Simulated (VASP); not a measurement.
# BiAs: structure and properties in VASP

What structure does BiAs take at this level, and what are its properties? The steps: rough relaxation of the start cell, relaxing cell and atoms (RPBE + D3(BJ)), density, ELF and potential (RPBE + D3(BJ)), bands along the symmetry lines (RPBE + D3(BJ)), density of states (RPBE + D3(BJ)), bands along the symmetry lines (TB-mBJ), bands along the symmetry lines (RPBE + D3(BJ) + SOC), volume scan with RPBE + D3(BJ) and fit for RPBE + D3(BJ). The cell is invented: it takes the structure of a Materials Project entry for AsP (space group 160 there), with some of its atoms replaced by other elements, volume scaled by an estimate. It may not be a known or stable phase. Left out of this account: 1 further run (vcrelax: a spoilt try).

Calculated with VASP 6.6.1; RPBE with D3(BJ); plane waves and PAW (Bi_d, As), in the first sound run; inputs show where later runs differ.

### 1. Set-up

Before any relaxation, the start is as follows. It takes space group R3m (No. 160, trigonal). Conventional cell: a = 3.841 Å, b = 3.841 Å, c = 10.400 Å, α = 90.00°, β = 90.00°, γ = 120.00°. Bi has 3 As at 2.55 Å nearest. As has 3 Bi at 2.55 Å nearest. It derives from AsP. it takes the structure of a Materials Project entry for AsP (space group 160 there), with some of its atoms replaced by other elements, volume scaled by an estimate. Farther neighbours are not listed.

### 2. Rough relaxation of the start cell

The start is only an estimate, so a cheap relaxation brings it near a minimum before any careful run. RPBE by itself binds more weakly than PBE and expands cells. A dispersion term adds the long-range attraction that semilocal functionals lack. D3 with Becke-Johnson damping keeps a finite attraction at short range.

File INCAR:

```
SYSTEM = BiAs
PREC = Normal
ENCUT = 400
EDIFF = 1E-05
NELM = 60
ISMEAR = -1
SIGMA = 0.05
LREAL = .FALSE.
ALGO = Fast
GGA = RP
IVDW = 12
NBANDS = 16
LORBIT = 11
LWAVE = .FALSE.
LCHARG = .FALSE.
IBRION = 2
NSW = 40
ISIF = 3
EDIFFG = -0.04
```

File POSCAR:

```
BiAs
1.0
    1.9204560000      1.1087760000      3.4667600000
   -1.9204560000      1.1087760000      3.4667600000
    0.0000000000     -2.2175520000      3.4667600000
Bi As
1 1
Direct
    0.2274770000      0.2274770000      0.2274770000
    0.7725230000      0.7725230000      0.7725230000
```

File KPOINTS:

```
Automatic mesh
0
Gamma
5 5 5
0 0 0
```

Potentials, in the order of the species: Bi_d and As (PBE family, release 64).

Launch:

```
$ mpirun -np 1 vasp_std
```

What it wrote:

```text
[banner, memory and clock lines left out]
running    1 mpi-ranks, on    1 nodes
 distrk:  each k-point on    1 cores,    1 groups
 distr:  one band on    1 cores,    1 groups

 POSCAR found type information on POSCAR BiAs
 POSCAR found :  2 types and       2 ions
|                                                                             |
|               ----> ADVICE to this user running VASP <----                  |
|                                                                             |
|     You enforced a specific xc type in the INCAR file but a different       |
|     [... a line on the potential file left out ...]
|     I HOPE YOU KNOW WHAT YOU ARE DOING!                                     |
|                                                                             |

 LDA part: xc-table for (Slater+PW92), standard interpolation
 POSCAR, INCAR and KPOINTS ok, starting setup
 FFT: planning ... GRIDC
 FFT: planning ... GRID_SOFT
 FFT: planning ... GRID
 WAVECAR not read
 entering main loop
       N       E                     dE             d eps       ncg     rms          rms(c)
DAV:   1     0.141828272538E+03    0.14183E+03   -0.94082E+03   608   0.121E+03
DAV:   2     0.176974306129E+01   -0.14006E+03   -0.13723E+03   688   0.326E+02
DAV:   3    -0.660129292822E+01   -0.83710E+01   -0.83342E+01   816   0.823E+01
DAV:   4    -0.676492824161E+01   -0.16364E+00   -0.16362E+00   744   0.129E+01
DAV:   5    -0.677024183869E+01   -0.53136E-02   -0.53136E-02   800   0.205E+00    0.326E+00
RMM:   6    -0.664266822796E+01    0.12757E+00   -0.12856E-01   620   0.231E+00    0.197E+00
RMM:   7    -0.663001383594E+01    0.12654E-01   -0.79335E-02   610   0.148E+00    0.751E-01
RMM:   8    -0.662964122252E+01    0.37261E-03   -0.97320E-03   643   0.112E+00    0.648E-02
RMM:   9    -0.662986783675E+01   -0.22661E-03   -0.40621E-03   744   0.563E-01    0.480E-02
RMM:  10    -0.662991387566E+01   -0.46039E-04   -0.79255E-04   771   0.245E-01    0.395E-02
RMM:  11    -0.662992474566E+01   -0.10870E-04   -0.19865E-04   661   0.180E-01    0.180E-02
RMM:  12    -0.662992008190E+01    0.46638E-05   -0.45655E-05   605   0.715E-02
   1 F= -.12063774E+02 E0= -.12063247E+02  d E =-.120638E+02
 curvature:   0.00 expect dE= 0.000E+00 dE for cont linesearch  0.000E+00
 trial: gam= 0.00000 g(F)=  0.956E+00 g(S)=  0.396E+00 ort = 0.000E+00 (trialstep = 0.100E+01)
 search vector abs. value=  0.135E+01
 bond charge predicted
       N       E                     dE             d eps       ncg     rms          rms(c)
DAV:   1    -0.966765673365E+01   -0.30377E+01   -0.38908E+02   768   0.310E+02    0.100E+01
RMM:   2    -0.797751405529E+01    0.16901E+01   -0.15075E+01   644   0.509E+01    0.433E+00
RMM:   3    -0.753463297821E+01    0.44288E+00   -0.39953E+00   621   0.271E+01    0.925E-01
RMM:   4    -0.767378491714E+01   -0.13915E+00   -0.15577E+00   764   0.119E+01    0.564E-01
RMM:   5    -0.769042494722E+01   -0.16640E-01   -0.19781E-01   838   0.422E+00    0.464E-01
RMM:   6    -0.769021700829E+01    0.20794E-03   -0.21544E-02   675   0.134E+00    0.174E-01
RMM:   7    -0.768951045710E+01    0.70655E-03   -0.54977E-03   675   0.866E-01    0.499E-02
RMM:   8    -0.768969809202E+01   -0.18763E-03   -0.31380E-03   845   0.439E-01    0.366E-02
RMM:   9    -0.768971000953E+01   -0.11918E-04   -0.21003E-04   788   0.137E-01    0.163E-02
RMM:  10    -0.768971712629E+01   -0.71168E-05   -0.51789E-05   551   0.692E-02
   2 F= -.12265446E+02 E0= -.12265126E+02  d E =-.201671E+00
[... from here on, the cycles between the ionic steps are left out ...]
   3 F= -.12406461E+02 E0= -.12406221E+02  d E =-.342687E+00
   4 F= -.12596016E+02 E0= -.12595705E+02  d E =-.189555E+00
   5 F= -.12601133E+02 E0= -.12600789E+02  d E =-.194672E+00
   6 F= -.12617311E+02 E0= -.12616958E+02  d E =-.161777E-01
   7 F= -.12617878E+02 E0= -.12617512E+02  d E =-.167452E-01
   8 F= -.12617908E+02 E0= -.12617537E+02  d E =-.167749E-01
   9 F= -.12617901E+02 E0= -.12617532E+02  d E =-.167677E-01
  10 F= -.12618571E+02 E0= -.12618128E+02  d E =-.670525E-03
  11 F= -.12618661E+02 E0= -.12618243E+02  d E =-.760601E-03
 curvature:  -0.79 expect dE=-0.311E-03 dE for cont linesearch -0.325E-06
 trial: gam= 0.41983 g(F)=  0.108E-03 g(S)=  0.288E-03 ort = 0.490E-04 (trialstep = 0.931E+00)
 search vector abs. value=  0.146E-02
 bond charge predicted
       N       E                     dE             d eps       ncg     rms          rms(c)
DAV:   1    -0.689919952944E+01   -0.35464E-02   -0.22838E-01   776   0.306E+00    0.657E-02
RMM:   2    -0.689963406579E+01   -0.43454E-03   -0.48679E-03   613   0.699E-01    0.418E-02
RMM:   3    -0.689978712416E+01   -0.15306E-03   -0.19975E-03   737   0.408E-01    0.128E-02
RMM:   4    -0.689979633869E+01   -0.92145E-05   -0.10509E-04   666   0.937E-02    0.884E-03
RMM:   5    -0.689979695395E+01   -0.61526E-06   -0.26920E-05   420   0.527E-02
  12 F= -.12618882E+02 E0= -.12618442E+02  d E =-.220892E-03
 trial-energy change:   -0.000221  1 .order   -0.000214   -0.000387   -0.000041
 step:   1.0417(harm=  1.0417)  dis= 0.00615  next Energy=   -12.618878 (dE=-0.217E-03)
 reached required accuracy - stopping structural energy minimisation
```

The job ended after 28 s (1 MPI rank of Intel Xeon 6975P-C (Granite Rapids), shared host; peak memory 0.14 GiB).

Lines that name or quote the potential files are left out of all logs, and their timing lines are given in words.

From OUTCAR (step 2):

```text
ion  position               nearest neighbor table
   1  0.227  0.227  0.227-   2 2.55   2 2.55   2 2.55   2 3.13   2 3.13   2 3.13
   2  0.773  0.773  0.773-   1 2.55   1 2.55   1 2.55   1 3.13   1 3.13   1 3.13

  LATTYP: Found a trigonal (rhomboedric) cell.
 ALAT       =     4.1153323515
 COS(alpha) =     0.5644590480

 Subroutine GETGRP returns: Found  6 space group operations
 (whereof  6 operations were pure point group operations)

The static configuration has the point symmetry C_3v.

 Found     19 irreducible k-points:

   k-points           NKPTS =     19   k-points in BZ     NKDIM =     19   number of bands    NBANDS=     16

   dimension x,y,z NGX =    20 NGY =   20 NGZ =   20
   dimension x,y,z NGXF=    40 NGYF=   40 NGZF=   40

   ENCUT  =  400.0 eV  29.40 Ry    5.42 a.u.   6.71  6.71  6.71*2*pi/ulx,y,z

   NELECT =      20.0000    total number of electrons

 k-points in reciprocal lattice and weights: Automatic mesh
   0.00000000  0.00000000  0.00000000       0.008
   0.20000000  0.00000000  0.00000000       0.048
   0.40000000  0.00000000  0.00000000       0.048
   0.20000000  0.20000000  0.00000000       0.048
   0.40000000  0.20000000  0.00000000       0.096
  -0.40000000  0.20000000  0.00000000       0.096
  -0.20000000  0.20000000  0.00000000       0.048
   0.40000000  0.40000000  0.00000000       0.048
  -0.40000000  0.40000000  0.00000000       0.048
[...]
0.40000000  0.40000000  0.40000000       0.016
  -0.40000000  0.40000000  0.40000000       0.048

 Edisp (eV)   -5.72300

 average (electrostatic) potential at core
       1-102.1530       2 -45.5866

 E-fermi :   9.4816

 k-point     1 :       0.0000    0.0000    0.0000
  band No.  band energies     occupation
    ...
      6      -6.3297      2.00000
      7       4.3248      2.00000
      8       7.2477      2.00000
      9       7.2477      2.00000
     10       7.2586      2.00000
     11      13.8677      0.00000
     12      13.8767      0.00000
     13      13.8767      0.00000
     14      14.9552      0.00000
     15      14.9552      0.00000
    ...

 k-point     2 :       0.2000    0.0000    0.0000
  band No.  band energies     occupation
    ...
      6      -5.7590      2.00000
      7       1.9476      2.00000
      8       7.4034      2.00000
      9       7.4120      2.00000
     10       8.4981      2.00000
     11      11.9322      0.00000
     12      11.9561      0.00000
     13      11.9667      0.00000
     14      14.8865      0.00000
     15      15.9466      0.00000
    ...

 k-point     3 :       0.4000    0.0000    0.0000
  band No.  band energies     occupation
    ...
      6      -4.0714      2.00000
      7      -1.3701      2.00000
      8       8.0077      2.00000
      9       8.0145      2.00000
     10       9.1474      1.99750
     11       9.7534      0.00869
     12       9.7554      0.00835
     13      10.2052      0.00000
     14      17.5211      0.00000
     15      18.4107      0.00000
    ...

 Edisp (eV)   -5.71909

  Total       0.01349     0.01349     0.04609     0.00000     0.00000     0.00000
  in kB       0.50008     0.50008     1.70899     0.00000     0.00000     0.00000
  external pressure =        0.90 kB  Pullay stress =        0.00 kB

  energy-cutoff  :      400.00
  volume of cell :       43.21
      direct lattice vectors                 reciprocal lattice vectors
     1.969810330  1.137270750  3.214593700     0.253831545  0.146549682  0.103693768
    -1.969810330  1.137270750  3.214593700    -0.253831545  0.146549682  0.103693768
    -0.000000000 -2.274541500  3.214593700     0.000000000 -0.293099364  0.103693768

 POSITION                                       TOTAL-FORCE (eV/Angst)
 -----------------------------------------------------------------------------------
     -0.00000      0.00000      2.40090        -0.000000      0.000000      0.003570
     -0.00000      0.00000      7.24289         0.000000     -0.000000     -0.003570
 -----------------------------------------------------------------------------------
    total drift:                               -0.000000     -0.000001     -0.021904

  FREE ENERGIE OF THE ION-ELECTRON SYSTEM (eV)
  ---------------------------------------------------
  free  energy   TOTEN  =       -12.6188822818 eV

  energy  without entropy=      -12.6180026506  energy(sigma->0) =      -12.61844247

 reached required accuracy - stopping structural energy minimisation

 total charge
# of ion       s       p       d       tot
------------------------------------------
    1        1.564   1.334   9.996  12.894
    2        1.289   1.525   0.049   2.863
--------------------------------------------------
tot          2.853   2.859  10.045  15.757

[... 3 further parts left out ...]
```

CONTCAR:

```
BiAs
   1.00000000000000
     1.9698103301215710    1.1372707500138031    3.2145936999469016
    -1.9698103301215710    1.1372707500138031    3.2145936999469016
    -0.0000000000000000   -2.2745415000276061    3.2145936999469016
  Bi              As
     1     1
Direct
     0.2489578894529592    0.2489578894529592    0.2489578894529592
     0.7510421105470407    0.7510421105470407    0.7510421105470407
```

The gap is read on the k-mesh alone, so it is an upper bound where the band edges lie off the mesh. This relaxation is a rough one on cheap settings, only to bring the start near its minimum. The PAW data sets were made with PBE, which is usual practice but a small mismatch for other functionals. The run keeps the 6 symmetry operations of its start, so it cannot find a distortion of lower symmetry.

Relaxation path:

```tsv
step	energy less that of the first step (eV)	largest force (eV/Å)	pressure (GPa)	volume (Å³)
1	0.0000	3.1477	7.13	44.29
2	-0.2017	0.1746	-12.54	50.85
3	-0.3427	0.7431	-6.48	47.91
4	-0.5322	0.3822	0.19	43.52
5	-0.5374	0.3147	2.07	42.73
6	-0.5535	0.0602	-0.09	43.31
7	-0.5541	0.0314	-0.37	43.43
8	-0.5541	0.0245	-0.60	43.46
9	-0.5541	0.0491	-0.63	43.45
10	-0.5548	0.0143	0.40	43.06
11	-0.5549	0.0334	0.22	43.18
12	-0.5551	0.0036	0.09	43.21
```

```tsv
conventional cell, symmetrised	before	after	change
a (Å)	3.841	3.940	+2.6 %
b (Å)	3.841	3.940	+2.6 %
c (Å)	10.400	9.644	-7.3 %
volume (Å³/atom)	22.15	21.60	-2.4 %
```

The atoms that moved most (Å, as changes of fractional coordinates times the final cell):

```tsv
atom	dx	dy	dz	length
Bi1	0.000	0.000	0.207	0.207
As2	0.000	0.000	-0.207	0.207
```

The relaxed structure:

```xyz
2
Lattice="1.9698 1.1373 3.2146 -1.9698 1.1373 3.2146 0.0000 -2.2745 3.2146" Properties=species:S:1:pos:R:3 pbc="T T T"
Bi    0.0000    0.0000    2.4009
As    0.0000    0.0000    7.2429
```

A gap read on the k-mesh alone can miss the band edges.

This step gave:

```yaml
electrons: 20
bands: 16
irreducible_k_points: 19
symmetry_operations: 6
free_energy_toten: -12.62 eV
energy_at_zero_smearing: -12.62 eV
fermi_energy: 9.482 eV
pressure: 0.09031 GPa
metallic: no
valence_top_at_k: -0.2, 0.2, 0
conduction_bottom_at_k: 0.4, 0.4, 0.4
least_direct_gap_at_k: 0.4, 0.2, 0.2
scf_cycles_over_all_ionic_steps: 83
gap_on_the_k_mesh: 0.5158 eV
least_direct_gap_on_the_k_mesh: 0.5892 eV
```

It ends with a largest force of 0.004 eV/Å and a pressure of 0.09 GPa.

(Continued in part 2 of 6.)

[Lines on the potential files, build, host, timing and source positions are cut from VASP's logs without a mark.]

[Logs are printed without paths, hosts, clocks, repeated set-up lines and the standing remarks that a program may print on its own settings, such as how far it seeks lower states.]

[Hosts, paths, dates, database ids (printed as entryN), source tags and the programs' standing remarks are cut or masked in the printed files.]

[A measured line is paired with the nearest computed mode of its activity, which favours agreement.]

[In band tables of VASP the shares of atoms and orbitals are scaled to a sum of 1 inside the atoms' spheres.]
